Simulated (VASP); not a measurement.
# MgZn3 (I4/mmm) in VASP: notebook

The runs below take MgZn3 through single point, with r2SCAN+D4.

Everything below comes from runs of VASP 6.6.1. Logs are shortened: lines on timing, memory, paths and dates and some standing lists are left out, and cuts for length are marked.

### 1 The cell of the first run

It takes space group I4/mmm (No. 139, tetragonal). The conventional cell has a = 4.049 Å, b = 4.049 Å, c = 7.641 Å, α = 90.00°, β = 90.00°, γ = 90.00°. Within 3.7 Å of Mg (site symmetry 4/mmm) lie 12 Zn at 2.78 to 2.86 Å. Zn (site symmetry 4/mmm) has 8 Zn at 2.78 Å and 4 Mg at 2.86 Å within 3.7 Å. Within 3.7 Å of Zn (site symmetry -4m2) lie 4 Mg at 2.78 Å and 8 Zn at 2.78 to 2.86 Å.

### 2 Single point, r2SCAN+D4

File POSCAR:

```
MgZn3
1.0
   -2.0243328493      2.0243328493      3.8205023231
    2.0243328493     -2.0243328493      3.8205023231
    2.0243328493      2.0243328493     -3.8205023231
Mg Zn
1 3
Direct
    0.0000000000      0.0000000000      0.0000000000
    0.5000000000      0.5000000000      0.0000000000
    0.2500000000      0.7500000000      0.5000000000
    0.7500000000      0.2500000000      0.5000000000
```

File INCAR.step1:

```
  ALGO = Normal
  EDIFF = 1E-4
  ENCUT = 520
  GGA = PE
  ISMEAR = -1
  LASPH = True
  LCHARG = False
  LREAL = False
  LWAVE = True
  NBANDS = 27
  NELM = 60
  PREC = Accurate
  SIGMA = 0.1
```

File INCAR.step2:

```
  ALGO = Normal
  EDIFF = 1E-7
  ENCUT = 520
  ISIF = 2
  ISMEAR = -1
  ISTART = 1
  IVDW = 13
  LASPH = True
  LCHARG = False
  LMIXTAU = True
  LREAL = False
  LWAVE = False
  METAGGA = R2SCAN
  NBANDS = 27
  NELM = 60
  PREC = Accurate
  SIGMA = 0.1
  VDW_A1 = 0.51559235
  VDW_A2 = 5.77342911
  VDW_S6 = 1.0
  VDW_S8 = 0.6018749
```

File KPOINTS:

```
k-points
0
Gamma
  8 8 8
```

Potentials or basis: VASP PAW PBE potentials, release 64 (Mg, Zn).

On the command line:

```console
cat potpaw_PBE.64/Mg/POTCAR potpaw_PBE.64/Zn/POTCAR > POTCAR
cp INCAR.step1 INCAR
mpirun -np 1 vasp_std > vasp.out
cp INCAR.step2 INCAR
mpirun -np 1 vasp_std > vasp.out
```

OUTCAR:

```text
EDIFF = 1E-7
   ENCUT = 520
   ISIF = 2
   ISMEAR = -1
   ISTART = 1
   IVDW = 13
   LASPH = True
   LREAL = False
   METAGGA = R2SCAN
   NELM = 60
   PREC = Accurate

 ion  position               nearest neighbor table
   1  0.000  0.000  0.000-   4 2.78   3 2.78   4 2.78   3 2.78   3 2.78   4 2.78   3 2.78   4 2.78
                             2 2.86   2 2.86   2 2.86   2 2.86
   2  0.500  0.500  0.000-   3 2.78   4 2.78   3 2.78   4 2.78   3 2.78   4 2.78   3 2.78   4 2.78
                             1 2.86   1 2.86   1 2.86   1 2.86
   3  0.250  0.750  0.500-   1 2.78   2 2.78   1 2.78   2 2.78   1 2.78   2 2.78   1 2.78   2 2.78
                             4 2.86   4 2.86   4 2.86   4 2.86
   4  0.750  0.250  0.500-   2 2.78   1 2.78   2 2.78   1 2.78   1 2.78   2 2.78   1 2.78   2 2.78
                             3 2.86   3 2.86   3 2.86   3 2.86

  LATTYP: Found a body centered tetragonal cell.
 ALAT       =     4.0486656986
 C/A-ratio  =     1.8872895949

  Lattice vectors:

 A1 = (  -2.0243328493,   2.0243328493,   3.8205023231)
 A2 = (   2.0243328493,  -2.0243328493,   3.8205023231)
 A3 = (   2.0243328493,   2.0243328493,  -3.8205023231)

Analysis of symmetry for initial positions (statically):
=====================================================================
 Subroutine PRICEL returns:
 Original cell was already a primitive cell.

 Routine SETGRP: Setting up the symmetry group for a
 body centered tetragonal supercell.

 Subroutine GETGRP returns: Found 16 space group operations
 (whereof 16 operations were pure point group operations)
 out of a pool of 16 trial point group operations.

The static configuration has the point symmetry D_4h.

Analysis of symmetry for dynamics (positions and initial velocities):
=====================================================================
 Subroutine PRICEL returns:
 Original cell was already a primitive cell.

 Routine SETGRP: Setting up the symmetry group for a
 body centered tetragonal supercell.

 Subroutine GETGRP returns: Found 16 space group operations
 (whereof 16 operations were pure point group operations)
 out of a pool of 16 trial point group operations.

The dynamic configuration has the point symmetry D_4h.

 Subroutine INISYM returns: Found 16 space group operations
 (whereof 16 operations are pure point group operations),
 and found     1 'primitive' translations

----------------------------------------------------------------------------------------

                                     Primitive cell
[... 95 lines left out ...]
   EDIFF  = 0.1E-06   stopping-criterion for ELM
   LREAL  =      F    real-space projection
   EDIFFG = 0.1E-05   stopping-criterion for IOM
   NSW    =      0    number of steps for IOM
   IBRION =     -1    ionic relax: 0-MD 1-quasi-New 2-CG
   NFREE  =      0    steps in history (QN), initial steepest desc. (CG)
   ISIF   =      2    stress and relaxation
   ISYM   =      2    0-nonsym 1-usesym 2-fastsym
   POTIM  = 0.5000    time-step for ionic-motion
   TEBEG  =    0.0;   TEEND  =   0.0 temperature during run
   PSTRESS=    0.0 pullay stress
   NELECT =      38.0000    total number of electrons
   NUPDOWN=      -1.0000    fix difference up-down
   EMIN   =  10.00;   EMAX   =-10.00  energy-range for DOS
   EFERMI =   0.00;   METHOD = LEGACY
   ISMEAR =    -1;   SIGMA  =   0.10  broadening in eV -4-tet -1-fermi 0-gaus
   EFERMI_NEDOS =   21; number of points for ismear=-14 and -15
   IALGO  =     38    algorithm
   IMIX   =      4    mixing-type and parameters
     AMIX     =   0.40;   BMIX     =  1.00
     AMIX_MAG =   1.60;   BMIX_MAG =  1.00
  volume/ion in A,a.u.               =      15.66       105.65
  Fermi-wavevector in a.u.,A,eV,Ry     =   1.385972  2.619108 26.135698  1.920920
  Thomas-Fermi vector in A             =   2.510332
   LORBIT       =      0    0 simple, 1 ext, 2 COOP (PROOUT), +10 PAW based schemes
   METAGGA = R2SCAN    functional components
   LHFCALC =     F    Hartree Fock is set to
   AEXX    =    0.0000 exact exchange contribution
   IVDW    =    13    specifies the selected vdW correction
   LEPSILON=     F    determine dielectric tensor
   LRPA    =     F    only Hartree local field effects (RPA)
 non-spin polarized calculation
  energy-cutoff  :      520.00
  volume of cell :       62.62
 maximum number of plane-waves:      1706
   NGX = 17   NGY = 17   NGZ = 17

 number of electron      38.0000016 magnetization

 Free energy of the ion-electron system (eV)
  ---------------------------------------------------
  ext. energy  EPLUGINS =         0.00000000
  ---------------------------------------------------
  free energy    TOTEN  =       -30.92734590 eV

  energy without entropy =      -30.88731661  energy(sigma->0) =      -30.90733125

 E-fermi :   3.3025     XC(G=0): -11.9843

 val. band max:        3.2935086593   @ k =   0.2500  -0.0000   0.0000
 cond. band min:       3.3191741606   @ k =  -0.3750   0.3750   0.0000
 fundamental gap:      0.0256655013
 Fermi energy:         3.3024891793

 k-point     1 :       0.0000    0.0000    0.0000
  band No.  band energies     occupation
      1      -7.0467      2.00000
      2      -5.0560      2.00000
      3      -5.0111      2.00000
      4      -4.9209      2.00000
      5      -4.7519      2.00000
      6      -4.7518      2.00000
[... 709 lines left out ...]
     26      13.3573      0.00000
     27      14.1292      0.00000

 [... further k-points ...]

------------------------ aborting loop because EDIFF is reached ----------------------------------------

  DFT-D4 for vdW energy calculation

  Edisp (eV):   -0.35994

  FORCE on cell =-STRESS in cart. coord.  units (eV):
  Direction    XX          YY          ZZ          XY          YZ          ZX
  --------------------------------------------------------------------------------------
  -------------------------------------------------------------------------------------
  Total      -0.59066    -0.59066     0.28822     0.00000     0.00000    -0.00000
  in kB     -15.11135   -15.11135     7.37384     0.00000     0.00000    -0.00000
  external pressure =       -7.62 kB  Pullay stress =        0.00 kB

 VOLUME and BASIS-vectors are now :
 -----------------------------------------------------------------------------
  energy-cutoff  :      520.00
  volume of cell :       62.62
      direct lattice vectors                 reciprocal lattice vectors
    -2.024332849  2.024332849  3.820502323     0.000000000  0.246994954  0.130872843
     2.024332849 -2.024332849  3.820502323     0.246994954  0.000000000  0.130872843
     2.024332849  2.024332849 -3.820502323     0.246994954  0.246994954  0.000000000

 POSITION                                       TOTAL-FORCE (eV/Angst)
 -----------------------------------------------------------------------------------
      0.00000      0.00000      0.00000         0.000000      0.000000     -0.000000
      0.00000      0.00000      3.82050         0.000000      0.000000     -0.000000
      2.02433      0.00000      1.91025         0.000000     -0.000000      0.000000
      0.00000      2.02433      1.91025        -0.000000      0.000000     -0.000000
 -----------------------------------------------------------------------------------
    total drift:                               -0.000000      0.000000      0.000000

  FREE ENERGIE OF THE ION-ELECTRON SYSTEM (eV)
  ---------------------------------------------------
  free  energy   TOTEN  =       -31.2872882581 eV

  energy  without entropy=      -31.2472589690  energy(sigma->0) =      -31.26727361
```

OSZICAR.step1:

```text
N       E                     dE             d eps       ncg     rms          rms(c)
DAV:   1     0.210950842905E+03    0.21095E+03   -0.18570E+04  3266   0.199E+03
DAV:   2     0.686036425791E+01   -0.20409E+03   -0.19889E+03  3189   0.351E+02
DAV:   3    -0.521302683841E+01   -0.12073E+02   -0.11969E+02  3534   0.943E+01
DAV:   4    -0.535913952099E+01   -0.14611E+00   -0.14604E+00  3626   0.106E+01
DAV:   5    -0.535999455911E+01   -0.85504E-03   -0.85502E-03  3494   0.668E-01    0.466E+00
DAV:   6    -0.497675812504E+01    0.38324E+00   -0.19894E+00  3914   0.249E+01    0.354E+00
DAV:   7    -0.495511383355E+01    0.21644E-01   -0.98117E-02  3902   0.474E+00    0.177E+00
DAV:   8    -0.494496047167E+01    0.10153E-01   -0.46844E-03  3758   0.682E-01    0.877E-02
DAV:   9    -0.494481886568E+01    0.14161E-03   -0.49606E-04  3762   0.392E-01    0.621E-02
DAV:  10    -0.494483185645E+01   -0.12991E-04   -0.13269E-04  2264   0.290E-01
   1 F= -.49448319E+01 E0= -.49232613E+01  d E =-.431411E-01
```

Run time: 4.3 min. Hardware: 1 thread of Intel Xeon 6975P-C (Granite Rapids), shared host; peak memory 0.27 GiB.

Results:

* Free energy: -31.2873 eV
* Pressure: -0.8 GPa
* Band gap on the k mesh: zero (band 19 reaches 4.90 eV, above the bottom of band 20 at 1.21 eV)
* Dispersion energy per atom: -0.090 eV

Stress tensor (GPa, compression positive):
```
-1.51  0.00  0.00
 0.00 -1.51  0.00
 0.00  0.00  0.74
```

Levels at points of the mesh, in eV from the Fermi level:
```tsv
k point	band 16	band 17	band 18	band 19	band 20	band 21	band 22	band 23
(0.00, 0.00, 0.00)	-7.27	-0.16	1.53	1.53	2.14	2.59	2.63	2.63
(0.50, 0.00, 0.00)	-6.70	-6.60	-1.30	-1.06	1.90	3.07	3.82	4.15
(0.50, 0.50, 0.00)	-5.06	-4.94	-2.91	-2.88	-2.09	-0.31	4.65	6.20
(0.50, 0.50, 0.50)	-7.16	-6.87	-1.21	-1.21	0.50	2.41	8.81	9.49
```

Caveat: the PAW data sets were made with another functional, which shifts forces and pressure a little; pairwise dispersion overbinds metals, which lowers pressure and volume.

(Continued in part 2 of 3.)
